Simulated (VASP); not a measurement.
# CsMg3 (Pmm2) in VASP: notebook

The runs below take CsMg3 through relaxation of cell and atoms, with LDA.

Everything below comes from runs of VASP 6.6.1. Logs are shortened: lines on timing, memory, paths and dates and some standing lists are left out, and cuts for length are marked.

## (1) Starting point

It takes space group Pmm2 (No. 25, orthorhombic). The conventional cell has a = 3.753 Å, b = 4.901 Å, c = 8.435 Å, α = 90.00°, β = 90.00°, γ = 90.00°. Cs (site symmetry mm2) is surrounded by 2 Cs at 3.75 Å and 6 Mg at 4.05 to 4.09 Å. Around Mg (site symmetry mm2) lie 6 Mg at 3.15 to 3.17 Å. Mg (site symmetry mm2) has 4 Mg at 3.05 to 3.15 Å as nearest neighbours. Around Mg (site symmetry mm2) lie 6 Mg at 3.05 to 3.17 Å.

The cell comes from a database or a generator and needn't be the stable form of this composition.

## (2) Relaxation of cell and atoms, LDA, target pressure 20 GPa, at which the enthalpy is minimised

INCAR

```
SYSTEM = CsMg3
PREC     = Accurate       ! precision mode
ENCUT    = 600            ! plane-wave cutoff, eV
EDIFF    = 1E-7           ! SCF threshold, eV
ISMEAR   = -1             ! smearing method
SIGMA    = 0.05           ! smearing width, eV
LREAL    = .FALSE.        ! projectors in reciprocal space
LASPH    = .TRUE.         ! aspherical terms in the spheres
NELM     = 100            ! most SCF steps
ALGO     = Normal         ! electronic algorithm
ISIF     = 3              ! what is computed and relaxed
LWAVE    = .FALSE.        ! write WAVECAR
LCHARG   = .FALSE.        ! write CHGCAR
IBRION   = 2              ! ionic algorithm
NSW      = 40             ! ionic steps
EDIFFG   = -0.01          ! ionic threshold
PSTRESS  = 200
```

KPOINTS

```
regular mesh
0
G
  5 5 3
  0 0 0
```

POSCAR

```
CsMg3
1.0
    3.7526040000      0.0000000000      0.0000000000
    0.0000000000      4.9007570000      0.0000000000
    0.0000000000      0.0000000000      8.4345170000
Cs Mg
1 3
Direct
    0.5000000000      0.0000000000      0.1375930000
    0.5000000000      0.5000000000      0.7490380000
    0.0000000000      0.5000000000      0.4491800000
    0.0000000000      0.0000000000      0.6641890000
```

Potentials or basis: VASP PAW LDA potentials, release 64 (Cs_sv, Mg).

Launch:

```bash
> cat potpaw_LDA.64/Cs_sv/POTCAR potpaw_LDA.64/Mg/POTCAR > POTCAR
> mpirun -np 1 vasp_std > vasp.out
```

OUTCAR:

```text
SYSTEM = CsMg3
   PREC = Accurate
   ENCUT = 600
   EDIFF = 1E-7
   ISMEAR = -1
   LREAL = .FALSE.
   LASPH = .TRUE.
   NELM = 100
   ISIF = 3
   IBRION = 2
   NSW = 40
   EDIFFG = -0.01
   PSTRESS = 200

 ion  position               nearest neighbor table
   1  0.500  0.000  0.138-
   2  0.500  0.500  0.749-   3 3.15   3 3.15   4 3.17   4 3.17   4 3.17   4 3.17
   3  0.000  0.500  0.449-   4 3.05   4 3.05   2 3.15   2 3.15
   4  0.000  0.000  0.664-   3 3.05   3 3.05   2 3.17   2 3.17   2 3.17   2 3.17

  LATTYP: Found a simple orthorhombic cell.
 ALAT       =     3.7526040000
 B/A-ratio  =     1.3059616735
 C/A-ratio  =     2.2476437695

  Lattice vectors:

 A1 = (   3.7526040000,   0.0000000000,   0.0000000000)
 A2 = (   0.0000000000,   4.9007570000,   0.0000000000)
 A3 = (   0.0000000000,   0.0000000000,   8.4345170000)

Analysis of symmetry for initial positions (statically):
=====================================================================
 Subroutine PRICEL returns:
 Original cell was already a primitive cell.

 Routine SETGRP: Setting up the symmetry group for a
 simple orthorhombic supercell.

 Subroutine GETGRP returns: Found  4 space group operations
 (whereof  4 operations were pure point group operations)
 out of a pool of  8 trial point group operations.

The static configuration has the point symmetry C_2v.

Analysis of symmetry for dynamics (positions and initial velocities):
=====================================================================
 Subroutine PRICEL returns:
 Original cell was already a primitive cell.

 Routine SETGRP: Setting up the symmetry group for a
 simple orthorhombic supercell.

 Subroutine GETGRP returns: Found  4 space group operations
 (whereof  4 operations were pure point group operations)
 out of a pool of  8 trial point group operations.

The dynamic configuration has the point symmetry C_2v.

 Subroutine INISYM returns: Found  4 space group operations
 (whereof  4 operations are pure point group operations),
 and found     1 'primitive' translations

----------------------------------------------------------------------------------------

                                     Primitive cell

  volume of cell :     155.1158

  direct lattice vectors                    reciprocal lattice vectors
     3.752604000  0.000000000  0.000000000     0.266481622  0.000000000  0.000000000
     0.000000000  4.900757000  0.000000000     0.000000000  0.204050109  0.000000000
     0.000000000  0.000000000  8.434517000     0.000000000  0.000000000  0.118560434

  length of vectors
[... 68 lines left out ...]
   NGXF,Y,Z  is equivalent  to a cutoff of  26.58, 27.14, 27.59 a.u.
 SYSTEM =  CsMg3
   PREC   = accura    normal or accurate (medium, high low for compatibility)
   ISTART =      0    job   : 0-new  1-cont  2-samecut
   ICHARG =      2    charge: 1-file 2-atom 10-const
   ISPIN  =      1    spin polarized calculation?
   LNONCOLLINEAR =      F non collinear calculations
   LSORBIT =      F    spin-orbit coupling
   LASPH  =      T    aspherical Exc in radial PAW
   ENCUT  =  600.0 eV  44.10 Ry    6.64 a.u.   7.49  9.79 16.85*2*pi/ulx,y,z
   NELM   =    100;   NELMIN=  2; NELMDL= -5     # of ELM steps
   EDIFF  = 0.1E-06   stopping-criterion for ELM
   LREAL  =      F    real-space projection
   EDIFFG = -.1E-01   stopping-criterion for IOM
   NSW    =     40    number of steps for IOM
   IBRION =      2    ionic relax: 0-MD 1-quasi-New 2-CG
   NFREE  =      1    steps in history (QN), initial steepest desc. (CG)
   ISIF   =      3    stress and relaxation
   ISYM   =      2    0-nonsym 1-usesym 2-fastsym
   POTIM  = 0.5000    time-step for ionic-motion
   TEBEG  =    0.0;   TEEND  =   0.0 temperature during run
   PSTRESS=  200.0 pullay stress
   NELECT =      15.0000    total number of electrons
   NUPDOWN=      -1.0000    fix difference up-down
   EMIN   =  10.00;   EMAX   =-10.00  energy-range for DOS
   EFERMI =   0.00;   METHOD = LEGACY
   ISMEAR =    -1;   SIGMA  =   0.05  broadening in eV -4-tet -1-fermi 0-gaus
   EFERMI_NEDOS =   21; number of points for ismear=-14 and -15
   IALGO  =     38    algorithm
   IMIX   =      4    mixing-type and parameters
     AMIX     =   0.40;   BMIX     =  1.00
     AMIX_MAG =   1.60;   BMIX_MAG =  1.00
  volume/ion in A,a.u.               =      38.78       261.69
  Fermi-wavevector in a.u.,A,eV,Ry     =   0.751427  1.419990  7.682419  0.564642
  Thomas-Fermi vector in A             =   1.848405
   LORBIT       =      0    0 simple, 1 ext, 2 COOP (PROOUT), +10 PAW based schemes
   GGA     = CA    functional components
   LHFCALC =     F    Hartree Fock is set to
   AEXX    =    0.0000 exact exchange contribution
   IVDW    =     0    specifies the selected vdW correction
   LEPSILON=     F    determine dielectric tensor
   LRPA    =     F    only Hartree local field effects (RPA)
 conjugate gradient relaxation of ions
 non-spin polarized calculation
  energy-cutoff  :      600.00
  volume of cell :      155.12
 maximum number of plane-waves:      5208
 NGX is ok and might be reduce to    30
   NGX = 15   NGY = 19   NGZ = 33

--------------------------------------- Ionic step        1  -------------------------------------------

 number of electron      14.9999999 magnetization

 Free energy of the ion-electron system (eV)
  ---------------------------------------------------
  ext. energy  EPLUGINS =         0.00000000
  ---------------------------------------------------
  free energy    TOTEN  =        -5.50259775 eV

  energy without entropy =       -5.47780794  energy(sigma->0) =       -5.49020285

 E-fermi :   1.4592     XC(G=0):  -7.5394

 val. band max:        1.4517249958   @ k =   0.0000   0.4000   0.0000
 cond. band min:       1.5415758944   @ k =   0.0000   0.0000   0.3333
 fundamental gap:      0.0898508986
 Fermi energy:         1.4591575113
[... 614 lines left out ...]
 k-point    18 :       0.4000    0.4000    0.3333
  band No.  band energies     occupation
      1     -17.5285      2.00000
      2      -7.5423      2.00000
      3      -4.9396      2.00000
      4      -4.9306      2.00000
      5       1.7266      2.00000
      6       3.0457      2.00000
      7       3.4828      2.00000
      8       4.5353      1.99658
      9       5.4311      0.00002
     10       6.9191      0.00000
     11       7.6581      0.00000

[... ionic steps 4 to 30 ...]

--------------------------------------- Ionic step       31  -------------------------------------------

 number of electron      14.9999999 magnetization

------------------------ aborting loop because EDIFF is reached ----------------------------------------
[... 75 lines left out ...]
--------------------------------------- Ionic step       33  -------------------------------------------

 number of electron      14.9999999 magnetization

 Free energy of the ion-electron system (eV)
  ---------------------------------------------------
  ext. energy  EPLUGINS =         0.00000000
  ---------------------------------------------------
  free energy    TOTEN  =        -3.48600812 eV

  energy without entropy =       -3.47783330  energy(sigma->0) =       -3.48192071

 E-fermi :   5.0126     XC(G=0): -10.0586

 val. band max:        4.8437504489   @ k =   0.0000   0.4000   0.0000
 cond. band min:       5.0746916792   @ k =   0.4000   0.0000   0.3333
 fundamental gap:      0.2309412303
 Fermi energy:         5.0125530855
[... 285 lines left out ...]
  energy  without entropy=       -3.4778332993  energy(sigma->0) =       -3.48192071

  enthalpy is  TOTEN    =         6.2520042653 eV   P V=        9.7380123887

 reached required accuracy - stopping structural energy minimisation
```

It took 6.8 min on 1 thread of Intel Xeon Platinum 8488C (Sapphire Rapids), shared host; peak memory 0.26 GiB.

What came out:

| Property | Result |
| --- | --- |
| Free energy | -3.4860 eV |
| Relaxed volume | 19.50 Å³/atom |
| Relaxed cell | a = 3.003 Å, b = 4.925 Å, c = 5.275 Å, α = 90.00°, β = 90.00°, γ = 90.00° |
| Space group after relaxing (to 0.05 Å) | Pmm2 (No. 25) |
| Energy change on relaxing (the enthalpy is what falls) | +504.1 meV/atom |
| Ionic steps | 33 |
| Pressure after relaxing | 20.0 GPa |
| Largest force after relaxing | 0.007 eV/Å |
| Band gap on the k mesh | none (metal or under the smearing width) |

Forces on the atoms (eV/Å):
```
Cs   0.000  0.000  0.000
Mg   0.000  0.000 -0.002
Mg   0.000  0.000  0.007
Mg   0.000  0.000 -0.005
```

The path:
```
step  energy change (eV)  largest force (eV/Å)  pressure (GPa)  volume (Å³)
   1              0.0000                0.0974           -1.46       155.12
   2              6.9692                4.9486           58.53        65.27
   3              1.9352                2.0994           18.75        88.52
   4              2.0656                2.1845           19.73        87.43
   5              2.2046                2.2744           20.78        86.33
   6              2.0881                1.3914           20.73        84.39
   7              2.2146                0.6240           21.80        81.40
   8              2.3031                0.6513           22.28        80.58
   9              1.7155                0.4215           17.42        84.65
  10              1.7031                0.4166           17.32        84.75
  11              1.7039                0.2786           17.54        84.09
  12              1.7780                0.3564           18.73        81.68
  13              2.9007                1.5390           25.63        74.95
  14              1.8727                0.6243           19.52        80.43
  15              2.0337                0.8759           20.63        78.99
  16              1.9748                0.7893           20.22        79.45
  17              1.9952                0.7163           19.78        78.94
  18              1.9901                0.7233           19.80        78.98
  19              2.0022                0.3716           19.87        78.54
  20              2.0368                0.2967           20.04        78.18
  21              2.0288                0.2311           20.07        78.14
  22              2.0299                0.1764           20.14        78.11
  23              2.0147                0.1585           20.00        78.17
  24              1.9778                0.1114           19.64        78.36
  25              1.9391                0.1715           19.04        78.72
  26              1.9585                0.1218           19.40        78.50
  27              2.0394                0.0713           20.18        77.83
  28              2.0405                0.0706           20.19        77.82
  29              2.0246                0.0245           20.07        77.95
  30              2.0166                0.0183           20.01        78.01
  31              2.0136                0.0156           19.98        78.03
  32              2.0118                0.0140           19.96        78.05
  33              2.0166                0.0066           20.02        78.01
```

Final structure:
```
Cs Mg
1.0
     3.00281    0.00000    0.00000
     0.00000    4.92481    0.00000
     0.00000    0.00000    5.27515
Cs Mg
1 3
Cartesian
  1.5014 0.0000 0.8398
  1.5014 2.4624 4.3171
  0.0000 2.4624 1.9051
  0.0000 0.0000 3.4882
```

Caveat: the cell is relaxed towards a set pressure, so the enthalpy falls and the energy may rise; the volume moved by over 15 % at a fixed basis, so the end points are rough.

## (3) Relaxation of cell and atoms, LDA, target pressure 30 GPa, at which the enthalpy is minimised

Changes to INCAR since step 2:

```diff
@@ -16,2 +16,2 @@
 EDIFFG   = -0.01          ! ionic threshold
-PSTRESS  = 200
+PSTRESS  = 300
```

KPOINTS is that of step 2.

POSCAR is that of step 2.

Potentials or basis: VASP PAW LDA potentials, release 64 (Cs_sv, Mg).

Launch:

```bash
> cat potpaw_LDA.64/Cs_sv/POTCAR potpaw_LDA.64/Mg/POTCAR > POTCAR
> mpirun -np 1 vasp_std > vasp.out
```

Run time: 8.1 min. Hardware: 1 thread of Intel Xeon Platinum 8488C (Sapphire Rapids), shared host; peak memory 0.26 GiB.

Results (log left out):

```yaml
Free_energy: -2.3794 eV
Relaxed_volume: 17.71 Å³/atom
Relaxed_cell: a = 2.924 Å, b = 4.792 Å, c = 5.053 Å, α = 90.00°, β = 90.00°, γ = 90.00°
Space_group_after_relaxing_to_0.05_Å: Pmm2 (No. 25)
Energy_change_on_relaxing_the_enthalpy_is_what_falls: +780.8 meV/atom
Ionic_steps: 35
Pressure_after_relaxing: 30.0 GPa
Largest_force_after_relaxing: 0.009 eV/Å
Band_gap_on_the_k_mesh: none (metal or under the smearing width)
```

Forces on the atoms (eV/Å):
```
Cs   0.000  0.000  0.004
Mg   0.000  0.000 -0.008
Mg   0.000  0.000 -0.006
Mg   0.000  0.000  0.009
```

The path:
```csv
step,energy change (eV),largest force (eV/Å),pressure (GPa),volume (Å³)
1,0.0000,0.0974,-1.46,155.12
2,29.1335,13.2230,281.73,39.27
3,2.0963,2.2115,19.89,87.19
4,2.7772,2.6500,25.06,82.31
5,3.4421,3.0638,30.20,78.44
6,3.2413,1.6100,29.73,76.39
7,3.3937,0.7059,30.77,74.18
8,3.4979,0.7645,31.32,73.54
9,3.0819,0.5265,28.50,75.19
10,2.3701,0.0977,23.06,78.64
11,2.5025,0.1752,24.12,77.92
12,2.5122,0.1161,24.30,77.67
13,2.5648,0.0856,25.09,76.88
14,2.7941,0.4140,27.05,75.05
15,2.9309,0.5330,28.46,73.62
16,3.2151,0.7643,31.12,71.43
17,4.2680,1.3814,39.18,66.74
18,3.3742,0.8380,32.52,70.47
19,3.4249,0.8711,32.94,70.19
20,3.1983,0.7235,30.72,71.15
21,3.0033,0.5917,28.69,72.12
22,3.0402,0.4991,29.06,71.80
23,3.1891,0.6037,30.29,70.85
24,3.1640,0.4532,30.16,70.89
25,3.1166,0.3551,29.86,71.00
26,3.1125,0.3629,29.82,71.02
27,3.1377,0.2329,30.05,70.80
28,3.1651,0.1827,30.26,70.64
29,3.1081,0.0760,29.92,70.91
30,3.1195,0.0499,29.99,70.85
31,3.1199,0.0131,30.01,70.84
32,3.1199,0.0144,30.01,70.84
33,3.1170,0.0102,29.98,70.86
34,3.1172,0.0104,29.97,70.86
35,3.1233,0.0088,30.02,70.83
```

Final structure:
```
Cs Mg
1.0
     2.92447    0.00000    0.00000
     0.00000    4.79246    0.00000
     0.00000    0.00000    5.05349
Cs Mg
1 3
Direct
  0.50000 0.00000 0.16274
  0.50000 0.50000 0.82042
  0.00000 0.50000 0.35290
  0.00000 0.00000 0.66394
```

Levels at points of the mesh, in eV from the Fermi level:
```csv
k point,band 5,band 6,band 7,band 8,band 9,band 10,band 11
"(0.00, 0.00, 0.00)",-6.53,-3.19,-0.22,0.54,0.62,1.54,2.29
```

Caveat: the cell is relaxed towards a set pressure, so the enthalpy falls and the energy may rise; the volume moved by over 15 % at a fixed basis, so the end points are rough. Spin-orbit coupling is left out, which matters for the levels of Cs.

(Continued in part 2 of 2.)
